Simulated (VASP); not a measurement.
# CdCu2GeSe4: which input changes matter, part 4 of 4

Aim: change the input of a sound run on CdCu2GeSe4 piece by piece and see what each change does. All runs use LDA. The start is a cell from a database of measured crystal structures.

VASP 6.6.1, plane waves and PAW; the level of theory is named at each step.

Still holding for the runs below: This run has no spin polarisation, although Cu can carry a moment.

So far. Step 6 (Relaxing cell and atoms (LDA), changed input): It ends with a largest force of 0.003 eV/Å and a pressure of 0.03 GPa. Step 8 (Self-consistent run (LDA), changed input, try 3): Against the reference run the energy at zero smearing moves by -0.11 meV an atom and the pressure by -0.07 GPa.

**9. Full relaxation (LDA)**

Level of this step: LDA, no spin polarisation; plane waves and PAW (Cd, Cu, Ge_d, Se) (VASP).

Properties are meant for the cell that this level of theory prefers, so cell and atoms are relaxed first (ISIF = 3) until forces and stress are small; EDIFFG sets the threshold.

File INCAR:

```
SYSTEM = CdCu2GeSe4
PREC = Accurate
ENCUT = 410
EDIFF = 1E-06
NELM = 100
ISMEAR = -1
SIGMA = 0.05
LREAL = .FALSE.
ALGO = Normal
GGA = CA
NBANDS = 44
LASPH = .TRUE.
LORBIT = 11
LWAVE = .FALSE.
LCHARG = .FALSE.
KPAR = 8
IBRION = 2
NSW = 60
ISIF = 3
EDIFFG = -0.01
```

File POSCAR:

```
CdCu2GeSe4
1.0
   -2.8741000000      2.8741000000      5.5266500000
    2.8741000000     -2.8741000000      5.5266500000
    2.8741000000      2.8741000000     -5.5266500000
Cd Cu Ge Se
1 2 1 4
Direct
    0.0000000000      0.0000000000      0.0000000000
    0.2500000000      0.7500000000      0.5000000000
    0.7500000000      0.2500000000      0.5000000000
    0.5000000000      0.5000000000      0.0000000000
    0.4042000000      0.4042000000      0.5410000000
    0.5958000000      0.1368000000      0.0000000000
    0.8632000000      0.8632000000      0.4590000000
    0.1368000000      0.5958000000      0.0000000000
```

File KPOINTS:

```
Automatic mesh
0
Gamma
6 6 6
0 0 0
```

Potentials, in the order of the species: Cd, Cu, Ge_d and Se (LDA family, release 64).

The run is started by

```bash
> mpirun -np 8 vasp_std
```

The log of the run:

```text
[... set-up lines as in an earlier step ...]
 entering main loop
       N       E                     dE             d eps       ncg     rms          rms(c)
[... 5 cycles as in an earlier step ...]
DAV:   6    -0.368923083052E+02    0.16760E+00   -0.31292E+01  3760   0.872E+01    0.959E+00
DAV:   7    -0.351120488529E+02    0.17803E+01   -0.80422E+00  3416   0.686E+01    0.528E+00
DAV:   8    -0.352751563053E+02   -0.16311E+00   -0.31912E+00  4128   0.204E+01    0.330E+00
DAV:   9    -0.351590970976E+02    0.11606E+00   -0.11647E+00  3812   0.193E+01    0.701E-01
DAV:  10    -0.351535826436E+02    0.55145E-02   -0.96250E-02  3840   0.595E+00    0.184E-01
DAV:  11    -0.351541208020E+02   -0.53816E-03   -0.96969E-03  4116   0.123E+00    0.110E-01
DAV:  12    -0.351539916095E+02    0.12919E-03   -0.12581E-03  4144   0.638E-01    0.232E-02
DAV:  13    -0.351539938839E+02   -0.22744E-05   -0.11190E-04  3352   0.632E-02    0.195E-02
DAV:  14    -0.351539931301E+02    0.75381E-06   -0.83366E-06  4000   0.295E-02
   1 F= -.35153993E+02 E0= -.35153125E+02  d E =-.351540E+02
 curvature:   0.00 expect dE= 0.000E+00 dE for cont linesearch  0.000E+00
 trial: gam= 0.00000 g(F)=  0.476E-01 g(S)=  0.151E+00 ort = 0.000E+00 (trialstep = 0.100E+01)
 search vector abs. value=  0.198E+00
 bond charge predicted
       N       E                     dE             d eps       ncg     rms          rms(c)
DAV:   1    -0.379142232379E+02   -0.27602E+01   -0.45127E+01  3064   0.940E+01    0.136E+01
DAV:   2    -0.375631344094E+02    0.35109E+00   -0.40838E+01  3472   0.106E+02    0.823E+00
DAV:   3    -0.352453038384E+02    0.23178E+01   -0.85165E+00  3348   0.778E+01    0.255E+00
DAV:   4    -0.353548697273E+02   -0.10957E+00   -0.36636E+00  4172   0.216E+01    0.309E+00
DAV:   5    -0.352553772407E+02    0.99492E-01   -0.10712E+00  3884   0.189E+01    0.913E-01
DAV:   6    -0.352439099518E+02    0.11467E-01   -0.11485E-01  3960   0.679E+00    0.452E-01
DAV:   7    -0.352420608384E+02    0.18491E-02   -0.19894E-02  3880   0.273E+00    0.121E-01
DAV:   8    -0.352420343933E+02    0.26445E-04   -0.21051E-03  4148   0.634E-01    0.609E-02
DAV:   9    -0.352420242278E+02    0.10166E-04   -0.19308E-04  4032   0.157E-01    0.303E-02
DAV:  10    -0.352420217909E+02    0.24369E-05   -0.45637E-05  3976   0.104E-01    0.102E-02
DAV:  11    -0.352420218441E+02   -0.53271E-07   -0.68891E-06  3240   0.255E-02
   2 F= -.35242022E+02 E0= -.35241211E+02  d E =-.880287E-01
[...]
3 F= -.35243638E+02 E0= -.35242820E+02  d E =-.896444E-01
[...]
4 F= -.35263317E+02 E0= -.35262498E+02  d E =-.196790E-01
[...]
5 F= -.35265247E+02 E0= -.35264415E+02  d E =-.216094E-01
[...]
6 F= -.35265249E+02 E0= -.35264415E+02  d E =-.216110E-01
[...]
7 F= -.35265384E+02 E0= -.35264548E+02  d E =-.135883E-03
 trial-energy change:   -0.000136  1 .order   -0.000112   -0.000291    0.000066
 step:   0.9207(harm=  0.8705)  dis= 0.00050  next Energy=   -35.265389 (dE=-0.140E-03)
 bond charge predicted
       N       E                     dE             d eps       ncg     rms          rms(c)
DAV:   1    -0.352654471086E+02   -0.62700E-04   -0.12084E-03  3088   0.482E-01    0.609E-02
DAV:   2    -0.352654158865E+02    0.31222E-04   -0.58792E-04  3212   0.503E-01    0.319E-02
DAV:   3    -0.352653895224E+02    0.26364E-04   -0.16408E-04  3384   0.294E-01    0.164E-02
DAV:   4    -0.352653860890E+02    0.34334E-05   -0.11121E-05  3680   0.271E-02    0.986E-03
DAV:   5    -0.352653852600E+02    0.82900E-06   -0.27308E-06  1868   0.375E-02
   8 F= -.35265385E+02 E0= -.35264550E+02  d E =-.136669E-03
 curvature:  -0.42 expect dE=-0.183E-04 dE for cont linesearch -0.110E-04
 trial: gam=-0.14840 g(F)=  0.840E-06 g(S)=  0.425E-04 ort = 0.858E-04 (trialstep = 0.104E+01)
 search vector abs. value=  0.241E-04
 reached required accuracy - stopping structural energy minimisation
```

It took 2.1 min on 8 MPI ranks of AMD EPYC 9R45, shared host; peak memory 3.1 GiB; 15 min of CPU time.

Parts of OUTCAR (step 9):

```text
   NELECT =      72.0000    total number of electrons

 E-fermi :   3.8758

 k-point     1 :       0.0000    0.0000    0.0000
  band No.  band energies     occupation
    ...
     33       1.8991      2.00000
     34       3.6453      1.98032
     35       3.8043      1.61419
     36       3.8043      1.61419
     37       3.8202      1.50523
     38       5.4803      0.00000
     39       6.7044      0.00000
     40       6.7551      0.00000
     41       7.1449      0.00000
     42       7.1449      0.00000
    ...

  Total        0.0472954      0.0472954     -0.0507927      0.0000000      0.0000000      0.0000000
  in kB        0.4319633      0.4319633     -0.4639043      0.0000000      0.0000000      0.0000000
  external PRESSURE =       0.1333407 kB  Pullay stress =       0.0000000 kB

 POSITION                                       TOTAL-FORCE (eV/Angst)
 -----------------------------------------------------------------------------------
      2.83133     -2.83133      5.47069         0.000000      0.000000     -0.000000
      2.83133      0.00000      2.73534         0.000000      0.000000      0.000000
      0.00000      2.83133      2.73534         0.000000     -0.000000      0.000000
      0.00000      0.00000      5.47069         0.000000      0.000000      0.000000
      1.51059      1.51059      1.50317         0.001110      0.001110     -0.001374
     -1.32074      1.32074      3.96752         0.001110     -0.001110      0.001374
      1.32074      1.32074      6.97386        -0.001110     -0.001110     -0.001374
      4.15207      1.51059     -1.50317        -0.001110      0.001110      0.001374
 -----------------------------------------------------------------------------------
    total drift:                                0.000003      0.000003      0.000003

  FREE ENERGIE OF THE ION-ELECTRON SYSTEM (eV)
  ---------------------------------------------------
  free  energy   TOTEN  =       -35.2653852600 eV

  energy  without entropy=      -35.2637140029  energy(sigma->0) =      -35.26454963

[... 8 parts as in an earlier step ...]

[... 10 further parts left out ...]
```

Relaxation path:

```tsv
step	energy less that of the first step (eV)	largest force (eV/Å)	pressure (GPa)	volume (Å³)
1	0.0000	0.4966	-2.52	182.61
2	-0.0880	0.3245	0.99	173.27
3	-0.0896	0.3467	0.62	174.26
4	-0.1093	0.0980	0.25	174.86
5	-0.1113	0.0026	0.10	175.12
6	-0.1113	0.0076	0.09	175.14
7	-0.1114	0.0009	-0.06	175.47
8	-0.1114	0.0021	0.01	175.42
```

```tsv
conventional cell, symmetrised	before	after	change
a (Å)	5.748	5.663	-1.5 %
b (Å)	5.748	5.663	-1.5 %
c (Å)	11.053	10.941	-1.0 %
volume (Å³/atom)	22.83	21.93	-3.9 %
```

The atoms that moved most (Å, as changes of fractional coordinates times the final cell):

```tsv
atom	dx	dy	dz	length
Se5	-0.021	-0.021	0.040	0.050
Se7	0.021	0.021	0.040	0.050
Se6	-0.021	0.021	-0.040	0.050
Se8	0.021	-0.021	-0.040	0.050
```

The relaxed structure:

```
Cd Cu Ge Se
1.0
    -2.83133    2.83133    5.47069
     2.83133   -2.83133    5.47069
     2.83133    2.83133   -5.47069
Cd Cu Ge Se
1 2 1 4
Direct
  0.00000 0.00000 0.00000
  0.25000 0.75000 0.50000
  0.75000 0.25000 0.50000
  0.50000 0.50000 0.00000
  0.40415 0.40415 0.53353
  0.59585 0.12938 0.00000
  0.87062 0.87062 0.46647
  0.12938 0.59585 0.00000
```

Numbers from this step:

```
irreducible k-points            : 30
free energy (TOTEN)             : -35.27 eV
energy at zero smearing         : -35.26 eV
Fermi energy                    : 3.876 eV
pressure                        : 0.01333 GPa
SCF cycles over all ionic steps : 64
```

It ends with a largest force of 0.002 eV/Å and a pressure of 0.01 GPa.

**10. Side by side**

| changed | job | ended | energy (meV/atom) | pressure (GPa) | volume (%) |
| --- | --- | --- | --- | --- | --- |
| ENCUT = 200, k = 8×8×8 | single point | converged | +768.43 | -71.83 | - |
| cell typed in bohr | single point | converged | - | - | - |
| ENCUT = 400, LMAXMIX = 6, shifted = True | single point | converged | -0.30 | -0.10 | - |
| IBRION = 2, POTIM = 0.8, AMIX = 0.8 | relaxation | converged | - | - | -0.1 |
| LDAU = True, LDAUTYPE = 2, LDAUL = 2 2 2 2 2, LDAUU = 4 | relaxation | refused | - | - | - |
| MAXMIX = 10, KSPACING = 0.2 | single point | converged, with a warning or advice | -0.11 | -0.07 | - |

**11. What came out**

```yaml
encut_200_k_8x8x8_single_point: converged, +768.43 meV/atom
cell_typed_in_bohr_single_point: converged
encut_400_lmaxmix_6_shifted_true_single_point: converged, -0.30 meV/atom
ibrion_2_potim_0p8_amix_0p8_relaxation: converged, volume -0.1 %
ldau_true_ldautype_2_ldaul_2_2_2_2_2_ldauu_4_relaxation: refused
maxmix_10_kspacing_0p2_single_point: converged, with a warning or advice, -0.11 meV/atom
```

Changes that show themselves, by a stop, a warning or no convergence: LDAU = True, LDAUTYPE = 2, LDAUL = 2 2 2 2 2, LDAUU = 4; MAXMIX = 10, KSPACING = 0.2 (where several settings stand together, the step names the one at fault, if it is known). Changes that converge quietly and move the result by over 10 meV an atom or 1 % in volume: ENCUT = 200, k = 8×8×8. Changes that converge quietly but describe another system or model: cell typed in bohr. These are the ones to fear, since the run ends as usual. Changes with no effect beyond 1 meV an atom and 0.1 GPa here: MAXMIX = 10, KSPACING = 0.2. Differences of single points are from the reference run, and of volumes from the sound relaxation. Magnetism was not tested.

[Lines on the potential files, build, host, timing and source positions are cut from VASP's logs without a mark.]

[Logs are printed without paths, hosts, clocks, repeated set-up lines and the standing remarks that a program may print on its own settings, such as how far it seeks lower states.]

[Hosts, paths, dates, database ids (printed as entryN), source tags and the programs' standing remarks are cut or masked in the printed files.]

[A measured line is paired with the nearest computed mode of its activity, which favours agreement.]

[In band tables of VASP the shares of atoms and orbitals are scaled to a sum of 1 inside the atoms' spheres.]
